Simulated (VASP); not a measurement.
# LuAgO2 (R-3m) in VASP: a series of runs

The runs below take LuAgO2 through single point, with PBEsol.

Program: VASP 6.6.1. These are calculated values, not measurements. Logs are shortened: lines on timing, memory, paths and dates and some standing lists are left out, and cuts for length are marked.

## (1) The cell of the first run

Symmetry: R-3m, No. 166, trigonal system. Conventional cell: a = 3.241 Å, b = 3.241 Å, c = 18.264 Å, α = 90.00°, β = 90.00°, γ = 120.00°. Within 2.8 Å of Lu (site symmetry -3m) lie 6 O at 2.15 Å. Within 2.6 Å of Ag (site symmetry -3m) lie 2 O at 1.99 Å. O (site symmetry 3m) has 1 Ag at 1.99 Å and 3 Lu at 2.15 Å within 2.6 Å.

## (2) Single point, PBEsol

File INCAR:

```
PREC = Accurate ; ENCUT = 520
EDIFF = 1E-6 ; ISMEAR = 0
SIGMA = 0.01 ; LREAL = F
LASPH = T ; NELM = 60
ALGO = Normal ; ISIF = 2
LWAVE = F ; LCHARG = T
GGA = PS ; LELF = T
LVHAR = T ; NBANDS = 32
```

File KPOINTS:

```
regular mesh
0
Gamma
  8 8 8
```

File POSCAR:

```
LuAgO2
1.0
    1.6205636588      0.9356328646      6.0880146243
   -1.6205636588      0.9356328646      6.0880146243
    0.0000000000     -1.8712657292      6.0880146243
Lu Ag O
1 1 2
Direct
    0.5000000000      0.5000000000      0.5000000000
    0.0000000000      0.0000000000      0.0000000000
    0.8911575629      0.8911575629      0.8911575629
    0.1088424371      0.1088424371      0.1088424371
```

Potentials or basis: VASP PAW PBE potentials, release 64 (Lu, Ag, O).

Launch:

```sh
$ cat potpaw_PBE.64/Lu/POTCAR potpaw_PBE.64/Ag/POTCAR potpaw_PBE.64/O/POTCAR > POTCAR
$ mpirun -np 1 vasp_std > vasp.out
```

OUTCAR:

```text
PREC = Accurate
   ENCUT = 520
   EDIFF = 1E-6
   ISMEAR = 0
   LREAL = F
   LASPH = T
   NELM = 60
   ISIF = 2
   GGA = PS

 ion  position               nearest neighbor table
   1  0.500  0.500  0.500-   4 2.15   3 2.15   4 2.15   4 2.15   3 2.15   3 2.15   2 3.57   2 3.57
                             2 3.57   2 3.57   2 3.57   2 3.57
   2  0.000  0.000  0.000-   3 1.99   4 1.99   1 3.57   1 3.57   1 3.57   1 3.57   1 3.57   1 3.57

   3  0.891  0.891  0.891-   2 1.99   1 2.15   1 2.15   1 2.15
   4  0.109  0.109  0.109-   2 1.99   1 2.15   1 2.15   1 2.15

  LATTYP: Found a trigonal (rhomboedric) cell.
 ALAT       =     6.3691096313
 COS(alpha) =     0.8705193896

  Lattice vectors:

 A1 = (   1.6205636588,   0.9356328646,   6.0880146243)
 A2 = (  -1.6205636588,   0.9356328646,   6.0880146243)
 A3 = (   0.0000000000,  -1.8712657292,   6.0880146243)

Analysis of symmetry for initial positions (statically):
=====================================================================
 Subroutine PRICEL returns:
 Original cell was already a primitive cell.

 Routine SETGRP: Setting up the symmetry group for a
 trigonal (rhombohedral) supercell.

 Subroutine GETGRP returns: Found 12 space group operations
 (whereof 12 operations were pure point group operations)
 out of a pool of 12 trial point group operations.

The static configuration has the point symmetry D_3d.

Analysis of symmetry for dynamics (positions and initial velocities):
=====================================================================
 Subroutine PRICEL returns:
 Original cell was already a primitive cell.

 Routine SETGRP: Setting up the symmetry group for a
 trigonal (rhombohedral) supercell.

 Subroutine GETGRP returns: Found 12 space group operations
 (whereof 12 operations were pure point group operations)
 out of a pool of 12 trial point group operations.

The dynamic configuration has the point symmetry D_3d.

 Subroutine INISYM returns: Found 12 space group operations
 (whereof 12 operations are pure point group operations),
 and found     1 'primitive' translations

----------------------------------------------------------------------------------------

                                     Primitive cell

  volume of cell :      55.3858

[... 89 lines left out ...]
   LASPH  =      T    aspherical Exc in radial PAW
   ENCUT  =  520.0 eV  38.22 Ry    6.18 a.u.  11.84 11.84 11.84*2*pi/ulx,y,z
   NELM   =     60;   NELMIN=  2; NELMDL= -5     # of ELM steps
   EDIFF  = 0.1E-05   stopping-criterion for ELM
   LREAL  =      F    real-space projection
   EDIFFG = 0.1E-04   stopping-criterion for IOM
   NSW    =      0    number of steps for IOM
   IBRION =     -1    ionic relax: 0-MD 1-quasi-New 2-CG
   NFREE  =      0    steps in history (QN), initial steepest desc. (CG)
   ISIF   =      2    stress and relaxation
   ISYM   =      2    0-nonsym 1-usesym 2-fastsym
   POTIM  = 0.5000    time-step for ionic-motion
   TEBEG  =    0.0;   TEEND  =   0.0 temperature during run
   PSTRESS=    0.0 pullay stress
   NELECT =      48.0000    total number of electrons
   NUPDOWN=      -1.0000    fix difference up-down
   EMIN   =  10.00;   EMAX   =-10.00  energy-range for DOS
   EFERMI =   0.00;   METHOD = LEGACY
   ISMEAR =     0;   SIGMA  =   0.01  broadening in eV -4-tet -1-fermi 0-gaus
   EFERMI_NEDOS =   21; number of points for ismear=-14 and -15
   IALGO  =     38    algorithm
   IMIX   =      4    mixing-type and parameters
     AMIX     =   0.40;   BMIX     =  1.00
     AMIX_MAG =   1.60;   BMIX_MAG =  1.00
  volume/ion in A,a.u.               =      13.85        93.44
  Fermi-wavevector in a.u.,A,eV,Ry     =   1.560831  2.949542 33.146402  2.436192
  Thomas-Fermi vector in A             =   2.663985
   LORBIT       =      0    0 simple, 1 ext, 2 COOP (PROOUT), +10 PAW based schemes
   GGA     = PS    functional components
   LHFCALC =     F    Hartree Fock is set to
   AEXX    =    0.0000 exact exchange contribution
   IVDW    =     0    specifies the selected vdW correction
   LEPSILON=     F    determine dielectric tensor
   LRPA    =     F    only Hartree local field effects (RPA)
 non-spin polarized calculation
 Gauss-broadening in eV      SIGMA  =   0.01
  energy-cutoff  :      520.00
  volume of cell :       55.39
 maximum number of plane-waves:      1512
   NGX = 23   NGY = 23   NGZ = 23

 number of electron      48.0000002 magnetization

 Free energy of the ion-electron system (eV)
  ---------------------------------------------------
  ext. energy  EPLUGINS =         0.00000000
  ---------------------------------------------------
  free energy    TOTEN  =       -27.46657933 eV

  energy without entropy =      -27.46657933  energy(sigma->0) =      -27.46657933

 E-fermi :   3.6005     XC(G=0): -11.7540

 val. band max:        3.4934351825   @ k =   0.5000  -0.0000   0.0000
 cond. band min:       5.7592989776   @ k =   0.0000   0.0000   0.0000
 fundamental gap:      2.2658637951
 Fermi energy:         3.6005376780

 k-point     1 :       0.0000    0.0000    0.0000
  band No.  band energies     occupation
      1     -50.1936      2.00000
      2     -21.5079      2.00000
      3     -20.7215      2.00000
      4     -20.7215      2.00000
      5     -14.8729      2.00000
      6     -13.0876      2.00000
[... 829 lines left out ...]
     31      14.5362      0.00000
     32      14.7452      0.00000

 [... further k-points ...]

------------------------ aborting loop because EDIFF is reached ----------------------------------------

  FORCE on cell =-STRESS in cart. coord.  units (eV):
  Direction    XX          YY          ZZ          XY          YZ          ZX
  --------------------------------------------------------------------------------------
  -------------------------------------------------------------------------------------
  Total        5.4947276      5.4947276      5.3136905      0.0000000     -0.0000000      0.0000000
  in kB      158.9491653    158.9491653    153.7121996      0.0000000     -0.0000000      0.0000000
  external PRESSURE =     157.2035101 kB  Pullay stress =       0.0000000 kB

 VOLUME and BASIS-vectors are now :
 -----------------------------------------------------------------------------
  energy-cutoff  :      520.00
  volume of cell :       55.39
      direct lattice vectors                 reciprocal lattice vectors
     1.620563659  0.935632865  6.088014624     0.308534625  0.178132549  0.054752387
    -1.620563659  0.935632865  6.088014624    -0.308534625  0.178132549  0.054752387
     0.000000000 -1.871265729  6.088014624     0.000000000 -0.356265097  0.054752387

 POSITION                                       TOTAL-FORCE (eV/Angst)
 -----------------------------------------------------------------------------------
      0.00000      0.00000      9.13202         0.000000      0.000000      0.000000
      0.00000      0.00000      0.00000         0.000000      0.000000      0.000000
      0.00000      0.00000     16.27614         0.000000     -0.000000      0.117243
      0.00000      0.00000      1.98790         0.000000      0.000000     -0.117243
 -----------------------------------------------------------------------------------
    total drift:                               -0.000000      0.000000     -0.000000

  FREE ENERGIE OF THE ION-ELECTRON SYSTEM (eV)
  ---------------------------------------------------
  free  energy   TOTEN  =       -27.4665793262 eV

  energy  without entropy=      -27.4665793262  energy(sigma->0) =      -27.46657933
```

OSZICAR:

```text
N       E                     dE             d eps       ncg     rms          rms(c)
DAV:   1     0.358090193452E+03    0.35809E+03   -0.20841E+04  6160   0.470E+03
DAV:   2     0.964689542152E+01   -0.34844E+03   -0.32109E+03  5360   0.708E+02
DAV:   3    -0.296881953239E+02   -0.39335E+02   -0.38493E+02  5000   0.143E+02
DAV:   4    -0.322229801852E+02   -0.25348E+01   -0.25265E+01  5824   0.317E+01
DAV:   5    -0.322988565848E+02   -0.75876E-01   -0.75839E-01  5784   0.478E+00    0.186E+01
DAV:   6    -0.275273997212E+02    0.47715E+01   -0.13744E+01  6520   0.516E+01    0.112E+01
DAV:   7    -0.275336186887E+02   -0.62190E-02   -0.26673E+00  6392   0.259E+01    0.691E+00
DAV:   8    -0.275028119703E+02    0.30807E-01   -0.68109E-01  6768   0.233E+01    0.158E+00
DAV:   9    -0.274652861379E+02    0.37526E-01   -0.15167E-01  6600   0.877E+00    0.525E-01
DAV:  10    -0.274671565404E+02   -0.18704E-02   -0.62865E-02  6136   0.270E+00    0.353E-01
DAV:  11    -0.274664990854E+02    0.65745E-03   -0.46343E-03  6432   0.953E-01    0.872E-02
DAV:  12    -0.274665755074E+02   -0.76422E-04   -0.61272E-04  4560   0.172E-01    0.212E-02
DAV:  13    -0.274665779945E+02   -0.24871E-05   -0.13763E-05  6664   0.663E-02    0.682E-03
DAV:  14    -0.274665792418E+02   -0.12473E-05   -0.15004E-06  3168   0.232E-02    0.279E-03
DAV:  15    -0.274665793262E+02   -0.84341E-07   -0.61938E-07  2840   0.203E-02
   1 F= -.27466579E+02 E0= -.27466579E+02  d E =-.503034E-54
```

It took 2.8 min on 1 thread of Intel Xeon 6975P-C (Granite Rapids), shared host; peak memory 0.41 GiB.

What came out:

| Item | Value |
| --- | --- |
| Free energy | -27.4666 eV |
| Pressure | 15.7 GPa |
| Largest force | 0.117 eV/Å |
| Band gap on the k mesh | 2.27 eV (least direct gap 2.72 eV) |

Forces on the atoms (eV/Å):
```
Lu   0.000  0.000  0.000
Ag   0.000  0.000  0.000
O    0.000  0.000  0.117
O    0.000  0.000 -0.117
```

Stress tensor (GPa, compression positive):
```
15.89  0.00  0.00
 0.00 15.89  0.00
 0.00  0.00 15.37
```

Caveat: the cell stands under pressure; the PAW data sets were made with another functional, which shifts forces and pressure a little; spin-orbit coupling is left out, which moves the levels of the heavy elements. A k mesh can miss the band edges.

## (3) Single point, PBEsol

This run uses another cell than the first one, of 14.27 Å³/atom.

File INCAR:

```
SYSTEM = LuAgO2
ALGO     = Normal         ! electronic algorithm
EDIFF    = 1E-6           ! SCF threshold, eV
ENCUT    = 520            ! plane-wave cutoff, eV
GGA      = PS             ! functional
ISIF     = 2              ! what is computed and relaxed
ISMEAR   = 0              ! smearing method
LASPH    = .TRUE.         ! aspherical terms in the spheres
LCHARG   = .TRUE.         ! write CHGCAR
LELF     = .TRUE.         ! ELF
LREAL    = .FALSE.        ! projectors in reciprocal space
LVHAR    = .TRUE.       
LWAVE    = .FALSE.        ! write WAVECAR
NBANDS   = 32             ! bands
NELM     = 80             ! most SCF steps
PREC     = Accurate       ! precision mode
SIGMA    = 0.01           ! smearing width, eV
```

File KPOINTS:

```
k-points
0
G
  8 8 8
  0 0 0
```

File POSCAR:

```
LuAgO2
1.0
    1.6427992351      0.9484705806      6.1060759462
   -1.6427992351      0.9484705806      6.1060759462
    0.0000000000     -1.8969411612      6.1060759462
Lu Ag O
1 1 2
Direct
    0.5000000000      0.5000000000      0.5000000000
    0.0000000000      0.0000000000      0.0000000000
    0.8906250557      0.8906250557      0.8906250557
    0.1093749443      0.1093749443      0.1093749443
```

Potentials or basis: VASP PAW PBE potentials, release 64 (Lu, Ag, O).

Launch:

```sh
$ cat potpaw_PBE.64/Lu/POTCAR potpaw_PBE.64/Ag/POTCAR potpaw_PBE.64/O/POTCAR > POTCAR
$ mpirun -np 1 vasp_std > vasp.out
```

It took 2.8 min on 1 thread of Intel Xeon 6975P-C (Granite Rapids), shared host; peak memory 0.41 GiB.

Results (log left out):

```yaml
Free_energy: -27.6074 eV
Pressure: 10.6 GPa
Largest_force: 0.109 eV/Å
Band_gap_on_the_k_mesh: 2.25 eV (least direct gap 2.80 eV)
```

Forces on the atoms (eV/Å):
```
Lu   0.000  0.000  0.000
Ag   0.000  0.000  0.000
O    0.000  0.000  0.109
O    0.000  0.000 -0.109
```

Stress tensor (GPa, compression positive):
```
10.80  0.00  0.00
 0.00 10.80  0.00
 0.00  0.00 10.32
```

Levels at points of the mesh, in eV from the valence-band top:
| k point | band 20 | band 21 | band 22 | band 23 | band 24 | band 25 | band 26 | band 27 | band 28 | band 29 |
| --- | --- | --- | --- | --- | --- | --- | --- | --- | --- | --- |
| (0.00, 0.00, 0.00) | -1.99 | -1.99 | -1.33 | -0.83 | -0.83 | 2.25 | 6.06 | 6.06 | 6.40 | 6.40 |
| (0.50, 0.00, 0.00) | -2.14 | -2.12 | -0.94 | -0.65 | 0.00 | 2.80 | 4.78 | 6.28 | 7.76 | 8.55 |
| (0.50, 0.50, 0.00) | -2.11 | -1.66 | -1.48 | -1.32 | -0.39 | 3.40 | 4.73 | 6.18 | 6.98 | 8.61 |
| (0.50, 0.50, 0.50) | -2.16 | -2.09 | -1.79 | -0.23 | -0.23 | 3.94 | 4.05 | 5.99 | 5.99 | 7.41 |

Caveat: the cell stands under pressure; the PAW data sets were made with another functional, which shifts forces and pressure a little; spin-orbit coupling is left out, which moves the levels of the heavy elements. A k mesh can miss the band edges.
